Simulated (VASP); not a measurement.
# AgCl (Chlorargyrite) in VASP: notebook

Aim: see how the results for AgCl (Chlorargyrite) move with the level of theory and the settings. Levels: LDA, PBE. Tasks: single point.

All numbers are computed with VASP 6.6.1; they aren't measurements. Logs are shortened: lines on timing, memory, paths and dates and some standing lists are left out, and cuts for length are marked.

## 1. The cell of the first run

It takes space group Fm-3m (No. 225, cubic). Conventional cell: a = 5.577 Å, b = 5.577 Å, c = 5.577 Å, α = 90.00°, β = 90.00°, γ = 90.00°. Within 3.7 Å of Ag (site symmetry m-3m) lie 6 Cl at 2.79 Å. Cl (site symmetry m-3m) has 6 Ag at 2.79 Å within 3.7 Å.

## 2. Single point, LDA (strain hydro of +0.005)

Contents of INCAR:

```
SYSTEM = AgCl
ALGO     = Normal         ! electronic algorithm
EDIFF    = 1E-7           ! SCF threshold, eV
ENCUT    = 520            ! plane-wave cutoff, eV
ISIF     = 2              ! what is computed and relaxed
ISMEAR   = 0              ! smearing method
LASPH    = .TRUE.         ! aspherical terms in the spheres
LCHARG   = .FALSE.        ! write CHGCAR
LREAL    = .FALSE.        ! projectors in reciprocal space
LWAVE    = .FALSE.        ! write WAVECAR
NBANDS   = 16             ! bands
NELM     = 60             ! most SCF steps
PREC     = Accurate       ! precision mode
SIGMA    = 0.01           ! smearing width, eV
```

Contents of KPOINTS:

```
k-points
0
G
  8 8 8
  0 0 0
```

Contents of POSCAR:

```
AgCl
1.0
    0.0000000000      2.7883725000      2.7883725000
    2.7883725000      0.0000000000      2.7883725000
    2.7883725000      2.7883725000      0.0000000000
Ag Cl
1 1
Direct
    0.0000000000      0.0000000000      0.0000000000
    0.5000000000      0.5000000000      0.5000000000
```

Potentials or basis: VASP PAW LDA potentials, release 64 (Ag, Cl).

Started as:

```console
> cat potpaw_LDA.64/Ag/POTCAR potpaw_LDA.64/Cl/POTCAR > POTCAR
> mpirun -np 1 vasp_std > vasp.out
```

OUTCAR:

```text
SYSTEM = AgCl
   EDIFF = 1E-7
   ENCUT = 520
   ISIF = 2
   ISMEAR = 0
   LASPH = .TRUE.
   LREAL = .FALSE.
   NELM = 60
   PREC = Accurate

 ion  position               nearest neighbor table
   1  0.000  0.000  0.000-   2 2.79   2 2.79   2 2.79   2 2.79   2 2.79   2 2.79
   2  0.500  0.500  0.500-   1 2.79   1 2.79   1 2.79   1 2.79   1 2.79   1 2.79

  LATTYP: Found a face centered cubic cell.
 ALAT       =     5.5767450000

  Lattice vectors:

 A1 = (   0.0000000000,   2.7883725000,   2.7883725000)
 A2 = (   2.7883725000,   0.0000000000,   2.7883725000)
 A3 = (   2.7883725000,   2.7883725000,   0.0000000000)

Analysis of symmetry for initial positions (statically):
=====================================================================
 Subroutine PRICEL returns:
 Original cell was already a primitive cell.

 Routine SETGRP: Setting up the symmetry group for a
 face centered cubic supercell.

 Subroutine GETGRP returns: Found 48 space group operations
 (whereof 48 operations were pure point group operations)
 out of a pool of 48 trial point group operations.

The static configuration has the point symmetry O_h .

Analysis of symmetry for dynamics (positions and initial velocities):
=====================================================================
 Subroutine PRICEL returns:
 Original cell was already a primitive cell.

 Routine SETGRP: Setting up the symmetry group for a
 face centered cubic supercell.

 Subroutine GETGRP returns: Found 48 space group operations
 (whereof 48 operations were pure point group operations)
 out of a pool of 48 trial point group operations.

The dynamic configuration has the point symmetry O_h .

 Subroutine INISYM returns: Found 48 space group operations
 (whereof 48 operations are pure point group operations),
 and found     1 'primitive' translations

----------------------------------------------------------------------------------------

                                     Primitive cell

  volume of cell :      43.3593

  direct lattice vectors                    reciprocal lattice vectors
     0.000000000  2.788372500  2.788372500    -0.179316071  0.179316071  0.179316071
     2.788372500  0.000000000  2.788372500     0.179316071 -0.179316071  0.179316071
     2.788372500  2.788372500  0.000000000     0.179316071  0.179316071 -0.179316071

  length of vectors
     3.943354206  3.943354206  3.943354206     0.310584545  0.310584545  0.310584545

  position of ions in fractional coordinates (direct lattice)
     0.000000000  0.000000000  0.000000000
     0.500000000  0.500000000  0.500000000

  ion indices of the primitive-cell ions
   primitive index   ion index
                 1           1
                 2           2

----------------------------------------------------------------------------------------

 KPOINTS: k-points

Automatic generation of k-mesh.
 Grid dimensions read from file:
 generate k-points for:    8    8    8

 Generating k-lattice:

  Cartesian coordinates                     Fractional coordinates (reciprocal lattice)
    -0.022414509  0.022414509  0.022414509     0.125000000  0.000000000  0.000000000
     0.022414509 -0.022414509  0.022414509     0.000000000  0.125000000  0.000000000
     0.022414509  0.022414509 -0.022414509     0.000000000  0.000000000  0.125000000

  Length of vectors
     0.038823068  0.038823068  0.038823068

  Shift w.r.t. Gamma in fractional coordinates (k-lattice)
     0.000000000  0.000000000  0.000000000

 Subroutine IBZKPT returns following result:
 ===========================================

 Found     29 irreducible k-points:

 Following reciprocal coordinates:
            Coordinates               Weight
  0.000000  0.000000  0.000000      1.000000
  0.125000  0.000000  0.000000      8.000000
  0.250000  0.000000  0.000000      8.000000
  0.375000  0.000000  0.000000      8.000000
  0.500000  0.000000  0.000000      4.000000
  0.125000  0.125000  0.000000      6.000000
[... 16 lines left out ...]
  0.500000  0.250000  0.125000     48.000000
 -0.375000  0.250000  0.125000     24.000000
 [... further k-points ...]
   k-points           NKPTS =     29   k-points in BZ     NKDIM =     29   number of bands    NBANDS=     16
   number of dos      NEDOS =    301   number of ions     NIONS =      2
   total plane-waves  NPLWV =  27000
   dimension x,y,z NGX =    30 NGY =   30 NGZ =   30
   dimension x,y,z NGXF=    60 NGYF=   60 NGZF=   60
   ions per type =               1   1
   NGX,Y,Z   is equivalent  to a cutoff of  12.65, 12.65, 12.65 a.u.
   NGXF,Y,Z  is equivalent  to a cutoff of  25.30, 25.30, 25.30 a.u.
 SYSTEM =  AgCl
   PREC   = accura    normal or accurate (medium, high low for compatibility)
   ISTART =      0    job   : 0-new  1-cont  2-samecut
   ICHARG =      2    charge: 1-file 2-atom 10-const
   ISPIN  =      1    spin polarized calculation?
   LNONCOLLINEAR =      F non collinear calculations
   LSORBIT =      F    spin-orbit coupling
   LASPH  =      T    aspherical Exc in radial PAW
   ENCUT  =  520.0 eV  38.22 Ry    6.18 a.u.   7.33  7.33  7.33*2*pi/ulx,y,z
   NELM   =     60;   NELMIN=  2; NELMDL= -5     # of ELM steps
   EDIFF  = 0.1E-06   stopping-criterion for ELM
   LREAL  =      F    real-space projection
   EDIFFG = 0.1E-05   stopping-criterion for IOM
   NSW    =      0    number of steps for IOM
   IBRION =     -1    ionic relax: 0-MD 1-quasi-New 2-CG
   NFREE  =      0    steps in history (QN), initial steepest desc. (CG)
   ISIF   =      2    stress and relaxation
   ISYM   =      2    0-nonsym 1-usesym 2-fastsym
   POTIM  = 0.5000    time-step for ionic-motion
   TEBEG  =    0.0;   TEEND  =   0.0 temperature during run
   PSTRESS=    0.0 pullay stress
   NELECT =      18.0000    total number of electrons
   NUPDOWN=      -1.0000    fix difference up-down
   EMIN   =  10.00;   EMAX   =-10.00  energy-range for DOS
   EFERMI =   0.00;   METHOD = LEGACY
   ISMEAR =     0;   SIGMA  =   0.01  broadening in eV -4-tet -1-fermi 0-gaus
   EFERMI_NEDOS =   21; number of points for ismear=-14 and -15
   IALGO  =     38    algorithm
   IMIX   =      4    mixing-type and parameters
     AMIX     =   0.40;   BMIX     =  1.00
     AMIX_MAG =   1.60;   BMIX_MAG =  1.00
  volume/ion in A,a.u.               =      21.68       146.30
  Fermi-wavevector in a.u.,A,eV,Ry     =   1.221251  2.307829 20.292458  1.491454
  Thomas-Fermi vector in A             =   2.356440
   LORBIT       =      0    0 simple, 1 ext, 2 COOP (PROOUT), +10 PAW based schemes
   GGA     = CA    functional components
   LHFCALC =     F    Hartree Fock is set to
   AEXX    =    0.0000 exact exchange contribution
   IVDW    =     0    specifies the selected vdW correction
   LEPSILON=     F    determine dielectric tensor
   LRPA    =     F    only Hartree local field effects (RPA)
 non-spin polarized calculation
 Gauss-broadening in eV      SIGMA  =   0.01
  energy-cutoff  :      520.00
  volume of cell :       43.36
 maximum number of plane-waves:      1211
 NGX is ok and might be reduce to    30
   NGX = 15   NGY = 15   NGZ = 15

 number of electron      18.0000001 magnetization

 Free energy of the ion-electron system (eV)
  ---------------------------------------------------
  ext. energy  EPLUGINS =         0.00000000
  ---------------------------------------------------
  free energy    TOTEN  =        -6.68641253 eV

  energy without entropy =       -6.68641253  energy(sigma->0) =       -6.68641253

 E-fermi :   3.4289     XC(G=0): -10.3575

 val. band max:        3.3689478554   @ k =   0.5000   0.0000   0.0000
 cond. band min:       4.0138642661   @ k =   0.0000   0.0000   0.0000
 fundamental gap:      0.6449164107
 Fermi energy:         3.4289190003

 k-point     1 :       0.0000    0.0000    0.0000
  band No.  band energies     occupation
      1     -11.5683      2.00000
      2       0.9140      2.00000
      3       0.9140      2.00000
      4       0.9140      2.00000
      5       0.9511      2.00000
      6       0.9511      2.00000
[... 8 lines left out ...]
     15      16.2701      0.00000
     16      16.2701      0.00000

 k-point     2 :       0.1250    0.0000    0.0000
  band No.  band energies     occupation
      1     -11.5082      2.00000
      2       0.2595      2.00000
      3       0.3172      2.00000
      4       0.3172      2.00000
      5       0.9679      2.00000
      6       0.9679      2.00000
[... 8 lines left out ...]
     15      15.2163      0.00000
     16      15.7462      0.00000

 k-point     3 :       0.2500    0.0000    0.0000
  band No.  band energies     occupation
      1     -11.3571      2.00000
      2      -0.7711      2.00000
      3      -0.2461      2.00000
      4      -0.2461      2.00000
      5       1.0929      2.00000
      6       1.0929      2.00000
[... 8 lines left out ...]
     15      15.5289      0.00000
     16      15.6297      0.00000

 k-point     4 :       0.3750    0.0000    0.0000
  band No.  band energies     occupation
      1     -11.1962      2.00000
      2      -1.5464      2.00000
      3      -0.6058      2.00000
      4      -0.6058      2.00000
      5       1.2230      2.00000
      6       1.2230      2.00000
[... 8 lines left out ...]
     15      16.4250      0.00000
     16      16.4250      0.00000
[... 324 lines left out ...]
 k-point    22 :       0.3750    0.2500    0.1250
  band No.  band energies     occupation
      1     -11.2645      2.00000
      2      -1.1398      2.00000
      3      -0.3264      2.00000
      4       0.0366      2.00000
      5       1.0093      2.00000
      6       1.2051      2.00000
[... 8 lines left out ...]
     15      17.4282      0.00000
     16      18.4277      0.00000

 k-point    23 :       0.5000    0.2500    0.1250
  band No.  band energies     occupation
      1     -11.1495      2.00000
      2      -1.3483      2.00000
      3      -0.6138      2.00000
      4      -0.3603      2.00000
      5       1.1259      2.00000
      6       1.2850      2.00000
[... 8 lines left out ...]
     15      17.6322      0.00000
     16      18.2894      0.00000

 k-point    24 :      -0.3750    0.2500    0.1250
  band No.  band energies     occupation
      1     -11.1006      2.00000
      2      -1.4116      2.00000
      3      -0.6605      2.00000
      4      -0.6142      2.00000
      5       1.2125      2.00000
      6       1.2810      2.00000
[... 8 lines left out ...]
     15      16.6757      0.00000
     16      18.1874      0.00000

 [... further k-points ...]
[... 5 lines left out ...]
  --------------------------------------------------------------------------------------
  -------------------------------------------------------------------------------------
  Total       -1.6722189     -1.6722189     -1.6722189     -0.0000000     -0.0000000      0.0000000
  in kB      -61.7904480    -61.7904480    -61.7904480     -0.0000000     -0.0000000      0.0000000
  external PRESSURE =     -61.7904480 kB  Pullay stress =       0.0000000 kB

 VOLUME and BASIS-vectors are now :
 -----------------------------------------------------------------------------
  energy-cutoff  :      520.00
  volume of cell :       43.36
      direct lattice vectors                 reciprocal lattice vectors
     0.000000000  2.788372500  2.788372500    -0.179316071  0.179316071  0.179316071
     2.788372500  0.000000000  2.788372500     0.179316071 -0.179316071  0.179316071
     2.788372500  2.788372500  0.000000000     0.179316071  0.179316071 -0.179316071

 POSITION                                       TOTAL-FORCE (eV/Angst)
 -----------------------------------------------------------------------------------
      0.00000      0.00000      0.00000        -0.000000      0.000000     -0.000000
      2.78837      2.78837      2.78837         0.000000     -0.000000      0.000000
 -----------------------------------------------------------------------------------
    total drift:                               -0.000000      0.000000      0.000000

  FREE ENERGIE OF THE ION-ELECTRON SYSTEM (eV)
  ---------------------------------------------------
  free  energy   TOTEN  =        -6.6864125304 eV

  energy  without entropy=       -6.6864125304  energy(sigma->0) =       -6.68641253
```

Run time: 19 s. Hardware: 1 thread of AMD EPYC 7R43 (Zen 3), shared host; peak memory 0.12 GiB.

What came out:

```yaml
Free_energy: -6.6864 eV
Pressure: -6.2 GPa
Band_gap_on_the_k_mesh: 0.65 eV, indirect (least direct gap 2.88 eV)
```

Caveat: the cell differs from its parent crystal (strain hydro of +0.005).

## 3. Single point, LDA (strain zz of +0.005)

Contents of INCAR:

```
PREC = Accurate
ENCUT = 520
EDIFF = 1E-6
ISMEAR = 0
SIGMA = 0.01
LREAL = False
LASPH = True
NELM = 60
ALGO = Normal
ISIF = 2
LWAVE = False
LCHARG = False
NBANDS = 16
```

Contents of KPOINTS:

```
regular mesh
0
Gamma
  8 8 8
```

Contents of POSCAR:

```
AgCl
1.0
    0.0000000000      2.7745000000      2.7883725000
    2.7745000000      0.0000000000      2.7883725000
    2.7745000000      2.7745000000      0.0000000000
Ag Cl
1 1
Direct
    0.0000000000      0.0000000000      0.0000000000
    0.5000000000      0.5000000000      0.5000000000
```

Potentials or basis: VASP PAW LDA potentials, release 64 (Ag, Cl).

Started as:

```console
> cat potpaw_LDA.64/Ag/POTCAR potpaw_LDA.64/Cl/POTCAR > POTCAR
> mpirun -np 1 vasp_std > vasp.out
```

Wall time 38 s (1 thread of AMD EPYC 7R43 (Zen 3), shared host); peak memory 0.14 GiB.

The run converged. Its results:

* Free energy: -6.7023 eV
* Pressure: -5.8 GPa
* Band gap on the k mesh: 0.63 eV, indirect (least direct gap 2.91 eV)

Levels at points of the mesh, in eV from the valence-band top:
| k point | band 6 | band 7 | band 8 | band 9 | band 10 | band 11 | band 12 | band 13 |
| --- | --- | --- | --- | --- | --- | --- | --- | --- |
| (0.00, 0.00, 0.00) | -2.47 | -2.30 | -2.30 | -2.28 | 0.63 | 10.72 | 10.73 | 10.73 |
| (0.50, 0.00, 0.00) | -2.14 | -1.82 | -0.03 | 0.00 | 3.97 | 6.29 | 7.42 | 7.47 |
| (0.50, 0.50, 0.00) | -2.29 | -2.01 | -2.01 | -1.94 | 2.12 | 7.86 | 8.31 | 11.20 |
| (0.50, 0.00, 0.50) | -2.28 | -2.02 | -2.01 | -1.94 | 2.11 | 7.83 | 8.36 | 11.12 |

Caveat: the cell differs from its parent crystal (strain zz of +0.005). A k mesh can miss the band edges.

## 4. Single point, PBE, non-collinear spin, zero start, spin-orbit coupling (strain zz of +0.005)

Contents of INCAR:

```
PREC     = Accurate       # precision mode
ENCUT    = 520            # plane-wave cutoff, eV
EDIFF    = 1E-6           # SCF threshold, eV
ISMEAR   = 0              # smearing method
SIGMA    = 0.01           # smearing width, eV
LREAL    = F              # projectors in reciprocal space
LASPH    = T              # aspherical terms in the spheres
NELM     = 150            # most SCF steps
ALGO     = Normal         # electronic algorithm
ISIF     = 2              # what is computed and relaxed
LWAVE    = F              # write WAVECAR
LCHARG   = F              # write CHGCAR
MAGMOM   = 0 0 0 0 0 0    # initial moments
LORBIT   = 11             # projections on sites
LSORBIT  = T              # spin-orbit coupling
GGA_COMPAT= F            
LORBMOM  = T            
LMAXMIX  = 4              # l up to which the mixer works
GGA      = PE             # functional
NBANDS   = 30             # bands
```

KPOINTS is that of step 3.

POSCAR is that of step 3.

Potentials or basis: VASP PAW PBE potentials, release 64 (Ag, Cl).

Started as:

```console
> cat potpaw_PBE.64/Ag/POTCAR potpaw_PBE.64/Cl/POTCAR > POTCAR
> mpirun -np 1 vasp_ncl > vasp.out
```

It took 3.6 min on 1 thread of AMD EPYC 7R43 (Zen 3), shared host; peak memory 0.3 GiB.

Results (log left out):

```yaml
Free_energy: -5.4172 eV
Pressure: 1.1 GPa
Net_moment: 0.00 μB per cell
Valence_electrons_inside_the_program's_atomic_spheres: Ag 9.71; Cl 5.08
```

Stress tensor (GPa, compression positive):
```
1.17 0.00 0.00
0.00 1.17 0.00
0.00 0.00 1.05
```

Moments on the atoms (μB; x, y, z):
```
Ag  0.00 0.00 0.00
Cl  0.00 0.00 0.00
```

Caveat: the cell differs from its parent crystal (strain zz of +0.005).

## 5. Overview

| level | potentials or basis | spin | cell | gap on the mesh (eV) | pressure (GPa) |
| --- | --- | --- | --- | --- | --- |
| LDA | VASP PAW LDA potentials, release 64 (Ag, Cl) | off | a = 3.943 Å, angles 60.0°, 2 atoms | 0.65 | -6.2 |
| LDA | VASP PAW LDA potentials, release 64 (Ag, Cl) | off | a = 3.934, b = 3.934, c = 3.924 Å, angles 60.1, 60.1, 59.8°, 2 atoms | 0.63 | -5.8 |
| PBE | VASP PAW PBE potentials, release 64 (Ag, Cl) | non-collinear, zero start, SOC | a = 3.934, b = 3.934, c = 3.924 Å, angles 60.1, 60.1, 59.8°, 2 atoms | - | 1.1 |

Alike in all rows: task single point; k mesh 8 × 8 × 8; cutoff (eV) 520; smearing gaussian 0.01 eV.

Total energies depend on the potentials used, so only differences within one code and one set of settings carry meaning.
